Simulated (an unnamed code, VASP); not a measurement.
**Zr3WC4 (Zr0.811W0.189C, cubic rock salt solid solution) in two plane-wave programs**

One calculation is typed for both programs; each brings its own data sets. How far apart do they land? The cell is invented: As first built, before any earlier steps moved the atoms or strained the cell (in the runner's words): 1x1x1 conventional cells of the ZrC type (8 atoms: 4 C, 3 Zr, 1 W); Zr/W share their sites, the best of 600 random draws by like-pair counts in two shells; start lattice of ZrC; atoms moved at random by 0.02 A. It may not be a known or stable phase. Of the first pair: The two relaxations start from unlike cells of this crystal (the structure described is the unnamed code's start), so only their ends are compared.

Main program and level: unnamed code; plane waves, with VASP 6.6.1 beside it; LDA and PBE.

## (1) Set-up

The structure is triclinic, space group P1 (No. 1). Conventional cell: a = 4.730 Å, b = 4.730 Å, c = 4.730 Å, α = 90.00°, β = 90.00°, γ = 90.00°. C has 4 Zr at 2.33 to 2.40 Å and 2 W at 2.36 to 2.37 Å nearest. Nearest to C lie 6 Zr at 2.32 to 2.41 Å. Nearest to C lie 4 Zr at 2.32 to 2.41 Å and 2 W at 2.35 to 2.38 Å. Nearest to C lie 2 W at 2.31 to 2.42 Å and 4 Zr at 2.33 to 2.40 Å. Nearest to Zr lie 6 C at 2.32 to 2.41 Å. Nearest to Zr lie 6 C at 2.32 to 2.41 Å. It derives from ZrC. Farther neighbours are not listed.

## (2) VASP: relaxation of cell and atoms, LDA

The relaxed volume is the usual yardstick between codes: in a stiff, nearly cubic crystal its relative difference is about their pressure difference at one cell divided by the bulk modulus.

Lines of VASP's logs that name or quote its potential files are left out.

Input file INCAR:

```
SYSTEM = Zr3WC4
PREC = Accurate
ENCUT = 600
EDIFF = 1E-07
NELM = 120
ISMEAR = 1
SIGMA = 0.15
LREAL = .FALSE.
ALGO = Normal
GGA = PW92
NBANDS = 37
LASPH = .TRUE.
LORBIT = 11
LWAVE = .FALSE.
LCHARG = .FALSE.
ISIF = 3
IBRION = 2
NSW = 80
EDIFFG = -0.005
GGA_COMPAT = .FALSE.
NELMIN = 4
KPAR = 4
```

Input file POSCAR:

```
Zr3WC4
1.0
    4.5440693864      0.0000528055     -0.0000156094
    0.0000539329      4.5438555225     -0.0000234417
   -0.0000159305     -0.0000232142      4.5430123032
C Zr W
4 3 1
Direct
    0.9985464704      0.0007656416      0.0005588921
    0.9985676044      0.5007809930      0.5004821421
    0.4984749236      0.0007257407      0.5005271048
    0.4984674013      0.5006335325      0.0005133328
    0.4985261779      0.5007256674      0.5005198494
    0.9985292439      0.0007843786      0.5005197924
    0.9984865238      0.5007510507      0.0005127015
    0.4985623312      0.0007526573      0.0004888067
```

Input file KPOINTS:

```
Automatic mesh
0
Gamma
5 5 5
0 0 0
```

The projector-augmented-wave data sets are C, Zr_sv and W (LDA family, release 64).

Started as:

```bash
$ mpirun -np 4 vasp_std
```

Numbers of over 12 decimals in the logs are rounded to 6 here.

Output:

```text
[banner, memory and clock lines left out]
running    4 mpi-ranks, on    1 nodes
 distrk:  each k-point on    1 cores,    4 groups
 distr:  one band on    1 cores,    1 groups

 POSCAR found type information on POSCAR C ZrW
 POSCAR found :  3 types and       8 ions
|                                                                             |
|               ----> ADVICE to this user running VASP <----                  |
|                                                                             |
|     You enforced a specific xc type in the INCAR file but a different       |
|     [... a line on the potential file left out ...]
|     I HOPE YOU KNOW WHAT YOU ARE DOING!                                     |
|                                                                             |

 LDA part: xc-table for (Slater(with rela. corr.)+PW92), standard interpolation
 POSCAR, INCAR and KPOINTS ok, starting setup
 FFT: planning ... GRIDC
 FFT: planning ... GRID_SOFT
 FFT: planning ... GRID
 WAVECAR not read
 entering main loop
       N       E                     dE             d eps       ncg     rms          rms(c)
DAV:   1     0.526680262194E+03    0.52668E+03   -0.33366E+04  4662   0.176E+03
DAV:   2    -0.486235933578E+02   -0.57530E+03   -0.55980E+03  5354   0.461E+02
DAV:   3    -0.100106863276E+03   -0.51483E+02   -0.50620E+02  7460   0.112E+02
DAV:   4    -0.103079063032E+03   -0.29722E+01   -0.29667E+01  6831   0.238E+01
DAV:   5    -0.103189879715E+03   -0.11082E+00   -0.11080E+00  6832   0.400E+00    0.528E+01
DAV:   6    -0.889243352415E+02    0.14266E+02   -0.11090E+02  5707   0.361E+01    0.198E+01
DAV:   7    -0.880772194877E+02    0.84712E+00   -0.14274E+01  6595   0.148E+01    0.144E+01
DAV:   8    -0.878056001656E+02    0.27162E+00   -0.21162E+00  6631   0.512E+00    0.539E+00
DAV:   9    -0.877892055797E+02    0.16395E-01   -0.10638E-01  5408   0.171E+00    0.655E-01
DAV:  10    -0.877896669181E+02   -0.46134E-03   -0.18461E-02  6727   0.602E-01    0.350E-01
DAV:  11    -0.877895149157E+02    0.15200E-03   -0.25905E-03  6546   0.339E-01    0.775E-02
DAV:  12    -0.877894953006E+02    0.19615E-04   -0.16058E-04  6364   0.619E-02    0.561E-02
DAV:  13    -0.877894890029E+02    0.62976E-05   -0.27331E-05  6759   0.317E-02    0.226E-02
DAV:  14    -0.877894885183E+02    0.48465E-06   -0.18692E-06  5518   0.838E-03    0.246E-03
DAV:  15    -0.877894884932E+02    0.25123E-07   -0.43180E-07  5334   0.365E-03
   1 F= -.87789488E+02 E0= -.87789444E+02  d E =-.877895E+02
 curvature:   0.00 expect dE= 0.000E+00 dE for cont linesearch  0.000E+00
 trial: gam= 0.00000 g(F)=  0.450E-05 g(S)=  0.155E-04 ort = 0.000E+00 (trialstep = 0.100E+01)
 search vector abs. value=  0.200E-04
 bond charge predicted
       N       E                     dE             d eps       ncg     rms          rms(c)
DAV:   1    -0.877895383543E+02   -0.49836E-04   -0.28762E-03  5002   0.327E-01    0.384E-02
DAV:   2    -0.877895055054E+02    0.32849E-04   -0.99750E-05  6176   0.550E-02    0.197E-02
DAV:   3    -0.877894939459E+02    0.11559E-04   -0.25209E-05  5738   0.273E-02    0.597E-03
DAV:   4    -0.877894932132E+02    0.73275E-06   -0.33447E-06  5708   0.102E-02    0.241E-03
DAV:   5    -0.877894932221E+02   -0.89358E-08   -0.30595E-07  4815   0.270E-03
   2 F= -.87789493E+02 E0= -.87789449E+02  d E =-.472894E-05
 trial-energy change:   -0.000005  1 .order   -0.000005   -0.000020    0.000010
 step:   0.6583(harm=  0.6583)  dis= 0.00012  next Energy=   -87.789495 (dE=-0.659E-05)
 reached required accuracy - stopping structural energy minimisation
```

Parts of OUTCAR (step 2):

```text
ion  position               nearest neighbor table
   1  0.999  0.001  0.001-   6 2.27   6 2.27   7 2.27   8 2.27   7 2.27   8 2.27
   2  0.999  0.501  0.500-   7 2.27   7 2.27   5 2.27   6 2.27   6 2.27   5 2.27
   3  0.498  0.001  0.501-   8 2.27   8 2.27   6 2.27   5 2.27   5 2.27   6 2.27
   4  0.498  0.501  0.001-   8 2.27   5 2.27   5 2.27   7 2.27   7 2.27   8 2.27
   5  0.499  0.501  0.501-   4 2.27   4 2.27   2 2.27   3 2.27   3 2.27   2 2.27   8 3.21   7 3.21
                             8 3.21   7 3.21   8 3.21   6 3.21   7 3.21   8 3.21   6 3.21   7 3.21
   6  0.999  0.001  0.501-   1 2.27   1 2.27   3 2.27   2 2.27   2 2.27   3 2.27   7 3.21   8 3.21
                             7 3.21   8 3.21   8 3.21   7 3.21   7 3.21   5 3.21   5 3.21   8 3.21
   7  0.998  0.501  0.001-   2 2.27   2 2.27   1 2.27   4 2.27   1 2.27   4 2.27   6 3.21   5 3.21
                             6 3.21   5 3.21   8 3.21   6 3.21   6 3.21   8 3.21   5 3.21   5 3.21
   8  0.499  0.001  0.000-   3 2.27   4 2.27   3 2.27   1 2.27   1 2.27   4 2.27   5 3.21   6 3.21
                             5 3.21   5 3.21   6 3.21   6 3.21   7 3.21   7 3.21   5 3.21   6 3.21

  LATTYP: Found a simple monoclinic cell.
 ALAT       =     4.5430123033
 B/A-ratio  =     1.0001856080
 C/A-ratio  =     1.4143731948
 COS(beta)  =    -0.7070220648

 Subroutine GETGRP returns: Found  1 space group operations
 (whereof  1 operations were pure point group operations)

The static configuration has the point symmetry C_1 .

 Found     63 irreducible k-points:

   k-points           NKPTS =     63   k-points in BZ     NKDIM =     63   number of bands    NBANDS=     37

   dimension x,y,z NGX =    36 NGY =   36 NGZ =   36
   dimension x,y,z NGXF=    72 NGYF=   72 NGZF=   72

   ENCUT  =  600.0 eV  44.10 Ry    6.64 a.u.   9.08  9.08  9.07*2*pi/ulx,y,z

   NELECT =      58.0000    total number of electrons

 k-points in reciprocal lattice and weights: Automatic mesh
   0.00000000  0.00000000  0.00000000       0.008
   0.20000000 -0.00000000  0.00000000       0.016
   0.40000000  0.00000000  0.00000000       0.016
  -0.00000000  0.20000000  0.00000000       0.016
   0.20000000  0.20000000  0.00000000       0.016
   0.40000000  0.20000000  0.00000000       0.016
  -0.40000000  0.20000000  0.00000000       0.016
  -0.20000000  0.20000000  0.00000000       0.016
  -0.00000000  0.40000000  0.00000000       0.016
[...]
-0.20000000  0.40000000  0.40000000       0.016
   0.20000000 -0.40000000  0.40000000       0.016

 average (electrostatic) potential at core
       1 -48.3202       2 -47.6090       3 -48.3198       4 -48.3201       5 -72.2442
       6 -72.2443       7 -72.2446       8 -36.8195

 E-fermi :  10.3124

 k-point     1 :       0.0000    0.0000    0.0000
  band No.  band energies     occupation
    ...
     27       9.8599      2.00017
     28       9.8602      2.00017
     29      10.1609      2.05226
     30      10.1621      2.05061
     31      10.1625      2.05017
     32      10.7277     -0.00064
     33      10.7287     -0.00062
     34      10.7290     -0.00061
     35      11.3599     -0.00000
     36      11.3615     -0.00000
    ...

 k-point     2 :       0.2000   -0.0000    0.0000
  band No.  band energies     occupation
    ...
     26       9.4726      2.00000
     27       9.4727      2.00000
     28       9.5595      2.00000
     29       9.5602      2.00000
     30       9.7984      2.00001
     31      10.4037      0.15225
     32      10.4046      0.14715
     33      11.4987     -0.00000
     34      11.8553     -0.00000
     35      11.8554     -0.00000
    ...

 k-point     3 :       0.4000    0.0000    0.0000
  band No.  band energies     occupation
    ...
     26       9.1027      2.00000
     27       9.1223      2.00000
     28       9.1227      2.00000
     29       9.2187      2.00000
     30       9.2195      2.00000
     31      11.6574     -0.00000
     32      11.7144     -0.00000
     33      11.7149     -0.00000
     34      13.1884     -0.00000
     35      13.1885     -0.00000
    ...

  Total        0.0172025      0.0070809     -0.0329846      0.0002201     -0.0000976     -0.0000637
  in kB        0.2938197      0.1209427     -0.5633777      0.0037586     -0.0016674     -0.0010881
  external PRESSURE =      -0.0495384 kB  Pullay stress =       0.0000000 kB

  energy-cutoff  :      600.00
  volume of cell :       93.80
      direct lattice vectors                 reciprocal lattice vectors
     4.543357061 -0.000006452  0.000001962     0.220101565  0.000000258 -0.000000080
    -0.000005326  4.543517659  0.000002463     0.000000313  0.220093785 -0.000000130
     0.000001643  0.000002694  4.544152800    -0.000000095 -0.000000119  0.220063023

 POSITION                                       TOTAL-FORCE (eV/Angst)
 -----------------------------------------------------------------------------------
      4.53667      0.00341      0.00240        -0.000520     -0.000260     -0.000754
      4.53671      2.27524      2.27436        -0.001163     -0.001077      0.000737
      2.26493      0.00332      2.27448         0.000579      0.000663     -0.000163
      2.26486      2.27477      0.00233         0.001154      0.001971     -0.000013
      2.26496      2.27513      2.27440         0.000023     -0.000453      0.000067
      4.53663      0.00338      2.27446         0.000072      0.000143     -0.000414
      4.53659      2.27519      0.00233         0.000565     -0.001118      0.000137
      2.26499      0.00346      0.00229        -0.000709      0.000130      0.000402
 -----------------------------------------------------------------------------------
    total drift:                               -0.000094      0.000022      0.000044

  FREE ENERGIE OF THE ION-ELECTRON SYSTEM (eV)
  ---------------------------------------------------
  free  energy   TOTEN  =       -87.7894932221 eV

  energy  without entropy=      -87.7893601922  energy(sigma->0) =      -87.78944888

 reached required accuracy - stopping structural energy minimisation

 total charge
# of ion       s       p       d       tot
------------------------------------------
    1        0.869   1.523   0.000   2.392
    2        0.885   1.547   0.000   2.432
    3        0.869   1.523   0.000   2.392
    4        0.869   1.523   0.000   2.392
    5        2.192   6.069   1.790  10.050
    6        2.192   6.069   1.790  10.050
    7        2.192   6.069   1.790  10.050
    8        0.540   0.704   4.039   5.283
--------------------------------------------------
tot         10.608  25.025   9.409  45.041

[... 3 further parts left out ...]
```

[end of part 1 of 3]

[Lines on the potential files, build, host, timing and source positions are cut from VASP's logs without a mark.]

[Logs are printed without paths, hosts, clocks, repeated set-up lines and the standing remarks that a program may print on its own settings, such as how far it seeks lower states.]

[Hosts, paths, dates, database ids (printed as entryN), source tags and the programs' standing remarks are cut or masked in the printed files.]

[VASP runs that did not converge can be left out without a line of their own.]
